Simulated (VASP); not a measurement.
# BaPtO3 (P1) in VASP: single point with PBEsol

Aim: the single point of BaPtO3 with PBEsol.

Everything below comes from runs of VASP 6.6.1. Logs are shortened: lines on timing, memory, paths and dates and some standing lists are left out, and cuts for length are marked.

### Step 1. The cell of the first run

The typed cell holds 5 atoms: a = 4.114 Å, b = 4.169 Å, c = 4.123 Å, α = 89.92°, β = 90.19°, γ = 89.97°.

### Step 2. Single point, PBEsol

File INCAR:

```
SYSTEM = BaPtO3
PREC     = Accurate       ! precision mode
ENCUT    = 700            ! plane-wave cutoff, eV
EDIFF    = 1E-6           ! SCF threshold, eV
ISMEAR   = -1             ! smearing method
SIGMA    = 0.15           ! smearing width, eV
LREAL    = .False.        ! projectors in reciprocal space
LASPH    = .True.         ! aspherical terms in the spheres
NELM     = 120            ! most SCF steps
ALGO     = Normal         ! electronic algorithm
ISIF     = 2              ! what is computed and relaxed
LWAVE    = .False.        ! write WAVECAR
LCHARG   = .False.        ! write CHGCAR
GGA      = PS             ! functional
NBANDS   = 31             ! bands
GGA_COMPAT= .False.
```

File KPOINTS:

```
Automatic mesh
0
Gamma
  4 4 4
  0 0 0
```

File POSCAR:

```
BaPtO3
1.0
    4.1135300000      0.0011900000     -0.0069200000
    0.0011900000      4.1691800000      0.0028800000
   -0.0069200000      0.0028800000      4.1228900000
Ba Pt O
1 1 3
Direct
    0.0066700000      0.9949100000      0.0156100000
    0.4962900000      0.4963000000      0.4877900000
    0.5018420183      0.5036786066      0.9871481616
    0.5146500000      0.0039700000      0.5092900000
    0.9904700000      0.5049200000      0.5045800000
```

Potentials or basis: VASP PAW PBE potentials, release 64 (Ba_sv, Pt_sv_GW, O).

The run is started by

```bash
$ cat potpaw_PBE.64/Ba_sv/POTCAR potpaw_PBE.64/Pt_sv_GW/POTCAR potpaw_PBE.64/O/POTCAR > POTCAR
$ mpirun -np 1 vasp_std > vasp.out
```

OUTCAR:

```text
SYSTEM = BaPtO3
   PREC = Accurate
   ENCUT = 700
   EDIFF = 1E-6
   ISMEAR = -1
   LREAL = .False.
   LASPH = .True.
   NELM = 120
   ISIF = 2
   GGA = PS

 ion  position               nearest neighbor table
   1  0.007  0.995  0.016-   5 2.87   4 2.88   3 2.89   4 2.90   4 2.91   3 2.92   5 2.93   5 2.94
                             3 2.94   4 2.96   3 2.97   5 2.99   2 3.48   2 3.49   2 3.54   2 3.55
   2  0.496  0.496  0.488-   5 2.03   4 2.06   3 2.06   3 2.06   5 2.08   4 2.12   1 3.48   1 3.49
                             1 3.54   1 3.55   1 3.63   1 3.63   1 3.67   1 3.67
   3  0.502  0.504  0.987-   2 2.06   2 2.06   1 2.89   1 2.92   1 2.94   1 2.97
   4  0.515  0.004  0.509-   2 2.06   2 2.12   1 2.88   1 2.90   1 2.91   1 2.96
   5  0.990  0.505  0.505-   2 2.03   2 2.08   1 2.87   1 2.93   1 2.94   1 2.99

  LATTYP: Found a triclinic cell.
 ALAT       =     4.1135359927
 B/A-ratio  =     1.4242191827
 C/A-ratio  =     1.0022756141
 COS(alpha) =     0.0013711704
 COS(beta)  =     0.0033604752
 COS(gamma) =     0.7025472798

  Lattice vectors:

 A1 = (  -4.1135300000,  -0.0011900000,   0.0069200000)
 A2 = (  -4.1147200000,  -4.1703700000,   0.0040400000)
 A3 = (  -0.0069200000,   0.0028800000,   4.1228900000)

Analysis of symmetry for initial positions (statically):
=====================================================================
 Subroutine PRICEL returns:
 Original cell was already a primitive cell.

 Routine SETGRP: Setting up the symmetry group for a
 triclinic supercell.

 Subroutine GETGRP returns: Found  1 space group operations
 (whereof  1 operations were pure point group operations)
 out of a pool of  2 trial point group operations.

The static configuration has the point symmetry C_1 .

Analysis of symmetry for dynamics (positions and initial velocities):
=====================================================================
 Subroutine PRICEL returns:
 Original cell was already a primitive cell.

 Routine SETGRP: Setting up the symmetry group for a
 triclinic supercell.

 Subroutine GETGRP returns: Found  1 space group operations
 (whereof  1 operations were pure point group operations)
 out of a pool of  2 trial point group operations.

The dynamic configuration has the point symmetry C_1 .

 Subroutine INISYM returns: Found  1 space group operations
 (whereof  1 operations are pure point group operations),
 and found     1 'primitive' translations

----------------------------------------------------------------------------------------

                                     Primitive cell

  volume of cell :      70.7075

  direct lattice vectors                    reciprocal lattice vectors
     4.113530000  0.001190000 -0.006920000     0.243100915 -0.000069670  0.000408078
     0.001190000  4.169180000  0.002880000    -0.000069670  0.239855455 -0.000167665
    -0.006920000  0.002880000  4.122890000     0.000408078 -0.000167665  0.242549112

  length of vectors
     4.113535993  4.169181165  4.122896813     0.243101267  0.239855524  0.242549513

  position of ions in fractional coordinates (direct lattice)
     0.006670000  0.994910000  0.015610000
     0.496290000  0.496300000  0.487790000
     0.501842018  0.503678607  0.987148162
     0.514650000  0.003970000  0.509290000
     0.990470000  0.504920000  0.504580000

  ion indices of the primitive-cell ions
   primitive index   ion index
                 1           1
                 2           2
                 3           3
                 4           4
                 5           5

----------------------------------------------------------------------------------------

 KPOINTS: Automatic mesh

Automatic generation of k-mesh.
 Grid dimensions read from file:
 generate k-points for:    4    4    4

 Generating k-lattice:

  Cartesian coordinates                     Fractional coordinates (reciprocal lattice)
     0.060775229 -0.000017417  0.000102019     0.250000000 -0.000000000  0.000000000
    -0.000017417  0.059963864 -0.000041916     0.000000000  0.250000000  0.000000000
     0.000102019 -0.000041916  0.060637278     0.000000000 -0.000000000  0.250000000

  Length of vectors
     0.060775317  0.059963881  0.060637378

  Shift w.r.t. Gamma in fractional coordinates (k-lattice)
     0.000000000  0.000000000  0.000000000

 Subroutine IBZKPT returns following result:
 ===========================================

 Found     36 irreducible k-points:

 Following reciprocal coordinates:
            Coordinates               Weight
  0.000000  0.000000  0.000000      1.000000
  0.250000  0.000000  0.000000      2.000000
  0.500000  0.000000  0.000000      1.000000
 -0.000000  0.250000  0.000000      2.000000
  0.250000  0.250000  0.000000      2.000000
  0.500000  0.250000  0.000000      2.000000
[... 16 lines left out ...]
 -0.000000 -0.250000  0.250000      2.000000
  0.250000 -0.250000  0.250000      2.000000
 [... further k-points ...]
   k-points           NKPTS =     36   k-points in BZ     NKDIM =     36   number of bands    NBANDS=     31
   number of dos      NEDOS =    301   number of ions     NIONS =      5
   total plane-waves  NPLWV =  46656
   dimension x,y,z NGX =    36 NGY =   36 NGZ =   36
   dimension x,y,z NGXF=    72 NGYF=   72 NGZF=   72
   ions per type =               1   1   3
   NGX,Y,Z   is equivalent  to a cutoff of  14.55, 14.35, 14.52 a.u.
   NGXF,Y,Z  is equivalent  to a cutoff of  29.10, 28.71, 29.03 a.u.
 SYSTEM =  BaPtO3
   PREC   = accura    normal or accurate (medium, high low for compatibility)
   ISTART =      0    job   : 0-new  1-cont  2-samecut
   ICHARG =      2    charge: 1-file 2-atom 10-const
   ISPIN  =      1    spin polarized calculation?
   LNONCOLLINEAR =      F non collinear calculations
   LSORBIT =      F    spin-orbit coupling
   LASPH  =      T    aspherical Exc in radial PAW
   ENCUT  =  700.0 eV  51.45 Ry    7.17 a.u.   8.87  8.99  8.89*2*pi/ulx,y,z
   NELM   =    120;   NELMIN=  2; NELMDL= -5     # of ELM steps
   EDIFF  = 0.1E-05   stopping-criterion for ELM
   LREAL  =      F    real-space projection
   EDIFFG = 0.1E-04   stopping-criterion for IOM
   NSW    =      0    number of steps for IOM
   IBRION =     -1    ionic relax: 0-MD 1-quasi-New 2-CG
   NFREE  =      0    steps in history (QN), initial steepest desc. (CG)
   ISIF   =      2    stress and relaxation
   ISYM   =      2    0-nonsym 1-usesym 2-fastsym
   POTIM  = 0.5000    time-step for ionic-motion
   TEBEG  =    0.0;   TEEND  =   0.0 temperature during run
   PSTRESS=    0.0 pullay stress
   NELECT =      46.0000    total number of electrons
   NUPDOWN=      -1.0000    fix difference up-down
   EMIN   =  10.00;   EMAX   =-10.00  energy-range for DOS
   EFERMI =   0.00;   METHOD = LEGACY
   ISMEAR =    -1;   SIGMA  =   0.15  broadening in eV -4-tet -1-fermi 0-gaus
   EFERMI_NEDOS =   21; number of points for ismear=-14 and -15
   IALGO  =     38    algorithm
   IMIX   =      4    mixing-type and parameters
     AMIX     =   0.40;   BMIX     =  1.00
     AMIX_MAG =   1.60;   BMIX_MAG =  1.00
  volume/ion in A,a.u.               =      14.14        95.43
  Fermi-wavevector in a.u.,A,eV,Ry     =   1.418531  2.680635 27.378064  2.012231
  Thomas-Fermi vector in A             =   2.539647
   LORBIT       =      0    0 simple, 1 ext, 2 COOP (PROOUT), +10 PAW based schemes
   GGA     = PS    functional components
   LHFCALC =     F    Hartree Fock is set to
   AEXX    =    0.0000 exact exchange contribution
   IVDW    =     0    specifies the selected vdW correction
   LEPSILON=     F    determine dielectric tensor
   LRPA    =     F    only Hartree local field effects (RPA)
 non-spin polarized calculation
  energy-cutoff  :      700.00
  volume of cell :       70.71
 maximum number of plane-waves:      3010
   NGX = 17   NGY = 17   NGZ = 17

 number of electron      45.9999998 magnetization

 Free energy of the ion-electron system (eV)
  ---------------------------------------------------
  ext. energy  EPLUGINS =         0.00000000
  ---------------------------------------------------
  free energy    TOTEN  =       -31.82271868 eV

  energy without entropy =      -31.51406143  energy(sigma->0) =      -31.66839005

 E-fermi :   4.0717     XC(G=0): -11.4396

 val. band max:        4.0709612766   @ k =   0.2500   0.2500   0.5000
 cond. band min:       4.0760371389   @ k =   0.5000   0.5000   0.2500
 fundamental gap:      0.0050758624
 Fermi energy:         4.0717285836

 k-point     1 :       0.0000    0.0000    0.0000
  band No.  band energies     occupation
      1     -95.4208      2.00000
      2     -49.4827      2.00000
      3     -49.4690      2.00000
      4     -49.4233      2.00000
      5     -21.7319      2.00000
      6     -14.1036      2.00000
[... 23 lines left out ...]
     30      11.2621      0.00000
     31      11.3189      0.00000

 k-point     2 :       0.2500    0.0000    0.0000
  band No.  band energies     occupation
      1     -95.4208      2.00000
      2     -49.4841      2.00000
      3     -49.4690      2.00000
      4     -49.4233      2.00000
      5     -21.6931      2.00000
      6     -14.0557      2.00000
[... 23 lines left out ...]
     30      11.6953      0.00000
     31      11.7840      0.00000

 k-point     3 :       0.5000    0.0000    0.0000
  band No.  band energies     occupation
      1     -95.4208      2.00000
      2     -49.4856      2.00000
      3     -49.4690      2.00000
      4     -49.4232      2.00000
      5     -21.6536      2.00000
      6     -14.0918      2.00000
[... 23 lines left out ...]
     30      12.0349      0.00000
     31      12.4106      0.00000

 k-point     4 :      -0.0000    0.2500    0.0000
  band No.  band energies     occupation
      1     -95.4208      2.00000
      2     -49.4826      2.00000
      3     -49.4690      2.00000
      4     -49.4245      2.00000
      5     -21.6965      2.00000
      6     -14.1270      2.00000
[... 635 lines left out ...]
     30      12.3236      0.00000
     31      14.0096      0.00000

 k-point    23 :      -0.0000   -0.2500    0.2500
  band No.  band energies     occupation
      1     -95.4208      2.00000
      2     -49.4826      2.00000
      3     -49.4703      2.00000
      4     -49.4245      2.00000
      5     -21.6635      2.00000
      6     -13.9940      2.00000
[... 23 lines left out ...]
     30      11.8522      0.00000
     31      11.9048      0.00000

 k-point    24 :       0.2500   -0.2500    0.2500
  band No.  band energies     occupation
      1     -95.4208      2.00000
      2     -49.4841      2.00000
      3     -49.4703      2.00000
      4     -49.4244      2.00000
      5     -21.6337      2.00000
      6     -13.7801      2.00000
[... 23 lines left out ...]
     30      11.7243      0.00000
     31      12.6195      0.00000

 [... further k-points ...]

------------------------ aborting loop because EDIFF is reached ----------------------------------------

  FORCE on cell =-STRESS in cart. coord.  units (eV):
  Direction    XX          YY          ZZ          XY          YZ          ZX
  --------------------------------------------------------------------------------------
  -------------------------------------------------------------------------------------
  Total       -2.4711104     -2.5918037     -2.5726646     -0.0338506     -0.0794944      0.0851884
  in kB      -55.9934390    -58.7282551    -58.2945785     -0.7670291     -1.8012817      1.9303020
  external PRESSURE =     -57.6720909 kB  Pullay stress =       0.0000000 kB

 VOLUME and BASIS-vectors are now :
 -----------------------------------------------------------------------------
  energy-cutoff  :      700.00
  volume of cell :       70.71
      direct lattice vectors                 reciprocal lattice vectors
     4.113530000  0.001190000 -0.006920000     0.243100915 -0.000069670  0.000408078
     0.001190000  4.169180000  0.002880000    -0.000069670  0.239855455 -0.000167665
    -0.006920000  0.002880000  4.122890000     0.000408078 -0.000167665  0.242549112

 POSITION                                       TOTAL-FORCE (eV/Angst)
 -----------------------------------------------------------------------------------
      0.02851      4.14801      0.06718        -0.115934      0.047279     -0.320109
      2.03872      2.07116      2.00910        -0.094621      0.331149      0.362835
      2.05811      2.10337      4.06788        -0.083835     -0.029308      0.262072
      2.11351      0.01863      2.09620        -0.177247     -0.314542     -0.171653
      4.07144      2.10773      2.07493         0.471637     -0.034578     -0.133145
 -----------------------------------------------------------------------------------
    total drift:                                0.000035     -0.000131     -0.000010

  FREE ENERGIE OF THE ION-ELECTRON SYSTEM (eV)
  ---------------------------------------------------
  free  energy   TOTEN  =       -31.8227186775 eV

  energy  without entropy=      -31.5140614304  energy(sigma->0) =      -31.66839005
```

Run time: 2.3 min. Hardware: 1 thread of AMD EPYC 7R13 (Zen 3), shared host; peak memory 0.27 GiB.

What came out:

```yaml
Free_energy: -31.8227 eV
Pressure: -5.8 GPa
Largest_force: 0.500 eV/Å
Band_gap_on_the_k_mesh: zero (bands 23 and 24 overlap by 1.47 eV)
```

Forces on the atoms (eV/Å):
```
Ba  -0.116  0.047 -0.320
Pt  -0.095  0.331  0.363
O   -0.084 -0.029  0.262
O   -0.177 -0.315 -0.172
O    0.472 -0.035 -0.133
```

Levels at points of the mesh, in eV from the Fermi level:
```tsv
k point	band 21	band 22	band 23	band 24	band 25	band 26	band 27	band 28
(0.00, 0.00, 0.00)	-1.62	-1.48	-1.45	-1.07	-0.97	3.89	3.99	4.09
(0.50, 0.00, 0.00)	-1.95	-1.09	-0.09	-0.06	1.30	5.84	6.16	6.92
(0.00, 0.50, 0.00)	-2.03	-1.11	-0.16	-0.11	1.33	5.67	6.10	7.00
(0.50, 0.50, 0.00)	-0.33	-0.25	-0.11	-0.08	4.50	6.22	6.76	8.26
(0.00, 0.00, 0.50)	-1.99	-1.08	-0.08	-0.06	1.33	5.81	6.14	6.93
(0.50, 0.00, 0.50)	-0.24	-0.23	-0.13	-0.06	4.67	6.32	6.83	8.16
(0.00, 0.50, 0.50)	-0.34	-0.25	-0.10	-0.02	4.48	6.25	6.72	8.26
(0.50, 0.50, 0.50)	0.36	0.40	0.41	4.36	4.64	5.22	5.24	5.32
```

Caveat: the k points lie up to 0.38 Å⁻¹ apart, too coarse for converged energies and pressures of a metal; the PAW data sets were made with another functional, which shifts forces and pressure a little; spin-orbit coupling is left out, which moves the levels of the heavy elements.
